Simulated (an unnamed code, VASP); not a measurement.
# Cross-check of Cu3Au (Auricupride) between VASP and the unnamed code, part 2 of 2

One calculation is typed for both programs; each brings its own data sets and cutoff. How far apart do they land? The cell is taken from a series of VASP runs on this material, whose earlier steps may have relaxed, scaled or displaced it; both programs get it as it stands.

VASP 6.6.1 and the unnamed code.

So far: Set-up; VASP: relaxation of cell and atoms, PBEsol, spin-orbit coupling.

## Step 3: unnamed code: relaxation of cell and atoms, PBEsol, spin-orbit coupling

Level of this step: the unnamed code beside VASP: Kohn-Sham DFT, plane waves, PBEsol, spin-orbit coupling (unnamed code).

The unnamed code runs on its fully relativistic PAW (standard-fr) files.

The same cell, functional, mesh and smearing now go to the unnamed code, which takes its cutoff from its data sets.

File input.yaml:

```yaml
crystal:
  lattice:
    - [3.7103655597, 0.0, 0.0]
    - [0.0, 3.7103655597, 0.0]
    - [0.0, 0.0, 3.7103655597]
  atoms:
    - { symbol: Au, position: [0.0, 0.0, 0.0] }
    - { symbol: Cu, position: [0.5, 0.5, 0.0] }
    - { symbol: Cu, position: [0.5, 0.0, 0.5] }
    - { symbol: Cu, position: [0.0, 0.5, 0.5] }
hamiltonian:
  xc: pbesol
  pseudopotentials: { kind: paw_fr }
magnetization:
  noncollinear: true
  spin_orbit: true
kpoints:
  mp_grid: { grid: [8, 8, 8] }
scf:
  occupations: { method: methfessel_paxton, width: 0.15 }
relax:
  f_tol: 0.01
  max_steps: 60
  cell: { stress_tol: 0.05 }
output:
  forces: true
  stress: true
```

On the command line:

```
dft run input.yaml --threads 4 --pin off --max-ram 9216MiB --backend cpu --events-out ev --progress --plain --runs-dir out
```

Numbers of over 12 decimals in the logs are rounded to 6 here.

What it wrote:

```text
Engine: dft, aarch64-unknown-linux-gnu
Pseudopotentials: kind: paw_fr
Pseudopotential: Au, paw_fr, valence charge 19, recommended cutoff 420 eV (normal), Au.paw#standard-fr
Pseudopotential: Cu, paw_fr, valence charge 19, recommended cutoff 420 eV (normal), Cu.paw#standard-fr
Functional definition: PBEsol
  exchange = pbesol_x
  correlation = pbesol_c
non-collinear run that drives no moment, with spin-orbit: no starting moment large enough to seed its density (crystal.atoms[].spin), no starting occupations that ask for one, no magnetisation constraint and no magnetic field, so the semilocal B_xc is pinned to zero
Crystal: 4 atoms, lattice volume = 51.080 Å³
Basis set: ecut = 420 eV, 1021 PW (Γ), exchange–correlation on 50×50×50 points (8 copies of the dense FFT grid, shifted against one another)
Bands: 92, of which v1, the nominal top of the filled ones, is band 76 counted from 1 (75 counted from 0)
Symmetry: 48 space group operations + 48 with time reversal
Magnetic group: BNS 221.93 (UNI 1595), of the structure as read, at distance tolerance 3.7e-5 Å
k-points: 35 of 512
Projection manifold: j_resolved (fully-relativistic pseudo-atomic orbitals)
Non-local potential: Au, projectors of the file, l = 0: 3, l = 1: 4, l = 2: 4, l = 3: 2
Non-local potential: Cu, projectors of the file, l = 0: 3, l = 1: 4, l = 2: 6, l = 3: 2
PAW form: soft (Blöchl's): semilocal exchange-correlation on the pseudo side does not see the compensation charge
PAW frozen core: Au, regenerated for the run's functional, and the local potential with it (the file was generated under x = pbe(κ = 0.804, μ = 0.219515), c = pbe(β = 0.066725))
PAW frozen core: Cu, regenerated for the run's functional, and the local potential with it (the file was generated under x = pbe(κ = 0.804, μ = 0.219515), c = pbe(β = 0.066725))
PAW one-centre angular grid: Au, 590 points (default); XC on 64 Gauss nodes
PAW one-centre angular grid: Cu, 590 points (default); XC on 64 Gauss nodes
Initial density: superposition of atomic densities (chi_scale 0.1, normalization cell, long waves kept (reshape's long-wave potential 0.00 eV rms))
Initial wavefunctions: pseudopotential atomic-orbital guess
Functional: x = pbesol(κ = 0.804, μ = 0.123457), c = pbesol(β = 0.046)
SCF iter   1: F=—  HF=-32817.435592 eV  |F-HF|=—  |Δ(HF+E_count)|=         —  Δρ=1.96e-1  dr2=3.16e1  dr2_m=0.00e0 (ungated)  ethr=3.10e-3  |M|=0.00e0 ∫|m|=0.00e0 μB  |m|>n=0.0e0 m-floor=0.0e0 τ_xc=0.0e0  β_m=0.30  ⟨swp⟩=6.4  Hψ=7167  notcnv=0  defer=86
preconditioner: auto → Kerker (q_TF=auto, 2.915 Å⁻¹)  [metal: Δε(μ)=0.063 eV  Ē_g=10.491 eV  σ=0.150 eV  W_gap=0.34  n_scr=18 (ndim 8)  ℏωp=34.5 eV  f_vac=0.000  D(μ)=0.91/eV (n_scr^D=6)]
spin=Noncollinear: Kerker preconditioning applied to the charge; magnetization (m_x, m_y, m_z) channels mix plain (no charge-response kernel on spin).
SCF iter   2: F=—  HF=-32813.123274 eV  |F-HF|=—  |Δ(HF+E_count)|=    4.31e0  S|Δr|=    0.00e0  Δρ=1.03e-1  dr2=8.11e0  dr2_m=0.00e0 (ungated)  ethr=3.10e-3  |M|=0.00e0 ∫|m|=0.00e0 μB  |m|>n=0.0e0 m-floor=0.0e0 τ_xc=0.0e0  β_m=0.44  ⟨swp⟩=2.3  Hψ=2997  notcnv=0  defer=296
SCF iter   3: F=—  HF=-32811.584006 eV  |F-HF|=—  |Δ(HF+E_count)|=    1.54e0  S|Δr|=    0.00e0  Δρ=2.49e-2  dr2=4.81e-1  dr2_m=0.00e0 (ungated)  ethr=3.10e-3  |M|=0.00e0 ∫|m|=0.00e0 μB  |m|>n=0.0e0 m-floor=0.0e0 τ_xc=0.0e0  β_m=0.50  ⟨swp⟩=2.5  Hψ=2728  notcnv=0  defer=296
SCF iter   4: F=—  HF=-32811.532909 eV  |F-HF|=—  |Δ(HF+E_count)|=   5.11e-2  S|Δr|=    0.00e0  Δρ=3.36e-2  dr2=3.84e-1  dr2_m=0.00e0 (ungated)  ethr=6.33e-4  |M|=0.00e0 ∫|m|=0.00e0 μB  |m|>n=0.0e0 m-floor=0.0e0 τ_xc=0.0e0  β_m=0.50  ⟨swp⟩=2.0  Hψ=2706  notcnv=0  defer=302
SCF iter   5: F=—  HF=-32811.462904 eV  |F-HF|=—  |Δ(HF+E_count)|=   7.00e-2  S|Δr|=    0.00e0  Δρ=1.02e-2  dr2=3.77e-2  dr2_m=0.00e0 (ungated)  ethr=5.06e-4  |M|=0.00e0 ∫|m|=0.00e0 μB  |m|>n=0.0e0 m-floor=0.0e0 τ_xc=0.0e0  β_m=0.75  ⟨swp⟩=2.0  Hψ=3062  notcnv=0  defer=308
SCF iter   6: F=—  HF=-32811.466961 eV  |F-HF|=—  |Δ(HF+E_count)|=   4.06e-3  S|Δr|=    0.00e0  Δρ=3.78e-3  dr2=1.40e-2  dr2_m=0.00e0 (ungated)  ethr=4.97e-5  |M|=0.00e0 ∫|m|=0.00e0 μB  |m|>n=0.0e0 m-floor=0.0e0 τ_xc=0.0e0  β_m=0.87  ⟨swp⟩=2.0  Hψ=2822  notcnv=0  defer=308
SCF iter   7: F=—  HF=-32811.464239 eV  |F-HF|=—  |Δ(HF+E_count)|=   2.72e-3  S|Δr|=    0.00e0  Δρ=1.94e-3  dr2=4.39e-3  dr2_m=0.00e0 (ungated)  ethr=1.84e-5  |M|=0.00e0 ∫|m|=0.00e0 μB  |m|>n=0.0e0 m-floor=0.0e0 τ_xc=0.0e0  β_m=0.82  ⟨swp⟩=1.6  Hψ=1600  notcnv=0  defer=308
SCF iter   8: F=—  HF=-32811.463293 eV  |F-HF|=—  |Δ(HF+E_count)|=   9.46e-4  S|Δr|=    0.00e0  Δρ=5.48e-4  dr2=2.32e-4  dr2_m=0.00e0 (ungated)  ethr=5.77e-6  |M|=0.00e0 ∫|m|=0.00e0 μB  |m|>n=0.0e0 m-floor=0.0e0 τ_xc=0.0e0  β_m=0.91  ⟨swp⟩=2.1  Hψ=2078  notcnv=0  defer=308
SCF iter   9: F=—  HF=-32811.463260 eV  |F-HF|=—  |Δ(HF+E_count)|=   3.32e-5  S|Δr|=    0.00e0  Δρ=8.53e-5  dr2=2.40e-6  dr2_m=0.00e0 (ungated)  ethr=3.05e-7  |M|=0.00e0 ∫|m|=0.00e0 μB  |m|>n=0.0e0 m-floor=0.0e0 τ_xc=0.0e0  β_m=0.96  ⟨swp⟩=2.1  Hψ=2322  notcnv=0  defer=308
SCF iter  10: F=—  HF=-32811.463262 eV  |F-HF|=—  |Δ(HF+E_count)|=   2.04e-6  S|Δr|=    0.00e0  Δρ=2.34e-5  dr2=2.75e-7  dr2_m=0.00e0 (ungated)  ethr=3.15e-9  |M|=0.00e0 ∫|m|=0.00e0 μB  |m|>n=0.0e0 m-floor=0.0e0 τ_xc=0.0e0  β_m=0.98  ⟨swp⟩=2.1  Hψ=2116  notcnv=0  defer=308
SCF iter  11: F=-32811.463262 eV  HF=-32811.463262 eV  |F-HF|=6.41e-9  |Δ(HF+E_count)|=   5.57e-8  S|Δr|=    0.00e0  Δρ=9.69e-6  dr2=2.76e-8  dr2_m=0.00e0 (ungated)  ethr=1.32e-10  |M|=0.00e0 ∫|m|=0.00e0 μB  |m|>n=0.0e0 m-floor=0.0e0 τ_xc=0.0e0  ⟨swp⟩=3.7  Hψ=4639  notcnv=0
SCF 1 converged in 11 iterations: F = -32811.463262 eV  dr2 = 2.76e-8
  greatest PAW one-centre occupation: 1.001 electrons in one spin orbital (limit 2), on the Au atom at site 0 (counted from 0), in its partial waves of l = 0
relax step   1: F+E_penalty+E_count = -32811.46326176 eV  Δ(F+E_penalty+E_count) = +0.000e0 eV  max|allowed force component| = 7.254e-29 eV/Å  Δτ_max = 0.0000 Å  P = -0.129 GPa  Ω = 51.080 Å³  (11 SCF iters, dr2 threshold 1.00e-7 eV, accepted)
[...]
relax step   2: F+E_penalty+E_count = -32811.46329666 eV  Δ(F+E_penalty+E_count) = -3.489e-5 eV  max|allowed force component| = 2.151e-29 eV/Å  Δτ_max = 0.0000 Å  P = -0.020 GPa  Ω = 51.047 Å³  energy of the carried Pulay correction = +1.974e-5 eV  (6 SCF iters, dr2 threshold 4.14e-8 eV, accepted)
[...]
relax step   3: F+E_penalty+E_count = -32811.46329666 eV  Δ(F+E_penalty+E_count) = -3.638e-10 eV  max|allowed force component| = 1.226e-29 eV/Å  Δτ_max = 0.0000 Å  P = -0.021 GPa  Ω = 51.047 Å³  stress off target by 2.11e-2 GPa  SCF on the basis re-selected at this cell (its energy is not comparable with the rows above)  (6 SCF iters)
basis re-selected at this cell: Δ(F+E_penalty+E_count) = -3.638e-10 eV, ΔP = -0.001 GPa vs the last step (what re-selecting the basis moved, of the pressure what is left beyond the Pulay correction that the steps carried, after the strain that the cell walked since its last selection, with what the two solves' SCF thresholds leave and, on support functions, any second-order correction that the steps lacked; it is no  [...]
SCF converged after 6 iterations
Stability not checked: this state was not tested for a lower state beside it, because cold or Methfessel-Paxton smearing, or corrected tetrahedra, fill the levels in a way that the test cannot read (fill_not_monotonic; see scf.lower_state_search)
Magnetization: |M| = 0.0000 μB,  M = (+0.0000, +0.0000, +0.0000) μB
Absolute magnetization: 0.0000 μB (∫|m|)
  site 0: m = (+0.0000, +0.0000, +0.0000) μB, |m| = 0.0000 μB  (R = 1.08 Å)
  site 1: m = (+0.0000, +0.0000, +0.0000) μB, |m| = 0.0000 μB  (R = 1.08 Å)
  site 2: m = (+0.0000, +0.0000, +0.0000) μB, |m| = 0.0000 μB  (R = 1.08 Å)
  site 3: m = (+0.0000, +0.0000, +0.0000) μB, |m| = 0.0000 μB  (R = 1.08 Å)
Free energy (F): -32811.463297 eV
Harris-Foulkes:  -32811.463297 eV  (|F-HF|=2.18e-11)
Internal energy: -32811.458948 eV  (E = F + TS)
E sigma→0 (E₀):  -32811.462210 eV
Entropy (-TS):   -0.004348 eV (-1.087 meV/atom)
Fermi energy:    18.691098 eV
Step filling:    the computed levels leave a gap of 0.0014 eV = 0.0 smearing widths at the electron count; against every level under it full and every level over it empty, smearing changes F+E_penalty+E_count by -4.052 meV and its σ→0 estimate by -2.965 meV
--- Per-component energies (eV) ---
  E_band       = -1231.108144
  E_kinetic    = 1506.286347
  E_local      = -13835.556470  (includes V_loc(G=0)·N_el)
  E_nonlocal   = 1241.841461
  E_hartree    = 6096.170557
  E_xc         = -494.972430
  E_vxc        = -622.539245  (∫ρ·V_xc dr)
  E_paw        = -14476.527437  (= ΣΔE_a)
  E_vpaw       = -1713.482879  (= ΣTr[D̂ρ^β])
  E_aug_tail   = 0.001971  (compensation charges beyond the density's cutoff)
  E_ewald      = -12849.640247
  E_core_change = 0.937298  (= ΣΔE_core)
  E_smearing   = -0.004348  (= −TS)
  E_closure    = 0.000000  (closes the sum)
  Σ components = -32811.463297   (vs F -32811.463297, Δ=0.00e0)
--- Forces (eV/Å), atoms counted from 1 ---
  atom   1  Au    -0.00000000    -0.00000000    -0.00000000
  atom   2  Cu     0.00000000    -0.00000000     0.00000000
  atom   3  Cu     0.00000000    -0.00000000     0.00000000
  atom   4  Cu    -0.00000000    -0.00000000     0.00000000
  max |Σ_I F_I| component: 1.68e-29 eV/Å
--- Stress (GPa, compression-positive) ---
       -0.021052       0.000000      -0.000000
        0.000000      -0.021052      -0.000000
       -0.000000      -0.000000      -0.021052
  P = ⅓ Tr σ = -0.0211 GPa (-0.211 kbar)
--- Relaxed structure (2 steps of the walk, 2 accepted, 1 SCFs on fresh bases) ---
  F+E_penalty+E_count = -32811.46329666 eV   max|allowed force component| = 1.226e-29 eV/Å   (the final SCF, on the basis selected at the relaxed cell)
  cell:  # Å, volume = 51.0473 Å³
    - [3.709576, 0.0, 0]
    - [0, 3.709576, 0.0]
    - [0, 0.0, 3.709576]
  atoms:
    - { symbol: Au, position: [0, 0, 0] }
    - { symbol: Cu, position: [0.5, 0.5, 0] }
    - { symbol: Cu, position: [0.5, 0, 0.5] }
    - { symbol: Cu, position: [0, 0.5, 0.5] }
```

Run time: 41 s. Hardware: 4 threads of Arm Neoverse N1, shared host; peak memory 0.78 GiB.

## Step 4: Differences

Known differences besides the potentials themselves: spin-orbit coupling enters by fully relativistic files in the unnamed code and inside the spheres in VASP; both relaxations stop at a tolerance, which leaves soft axes loose, and VASP keeps its plane-wave basis; the data sets hold 76 valence electrons in the unnamed code (fully relativistic PAW (standard-fr) files) and 44 in VASP; the cutoff is 420 eV in the unnamed code and 450 eV in VASP; the unnamed code makes its cores anew for this functional, VASP keeps those of its PBE data sets; the unnamed code adds a Pulay correction to the stress that steers its cell, VASP none. Total energies have different zeros and are not compared.

The two programs side by side:

```
                                         quantity  unnamed  VASP  difference
                                      volume (Å³)   51.05  51.06     -0.03 %
edge a after relaxation, in the typed setting (Å)   3.710  3.710     -0.01 %
```

The walks stopped with -0.02 GPa left in the unnamed code and 0.02 GPa in VASP; each walk ends within a tolerance, so the volume difference is uncertain by about these residues over the bulk modulus, most in soft cells.

## Step 5: Summary of results

* difference in volume (relaxation of cell and atoms, PBEsol, spin-orbit coupling): -0.028 %

What this shows: The difference in volume is -0.028 % (relaxation of cell and atoms, PBEsol, spin-orbit coupling), within the 1.2 % picked in this series as the mark of a large difference, as far as the stopping tolerances let one tell. How closely two codes agree says nothing of how well the functional describes the real material.

[Lines on the potential files, build, host, timing and source positions are cut from VASP's logs without a mark.]

[Logs are printed without paths, hosts, clocks, repeated set-up lines and the standing remarks that a program may print on its own settings, such as how far it seeks lower states.]

[Hosts, paths, dates, database ids (printed as entryN), source tags and the programs' standing remarks are cut or masked in the printed files.]
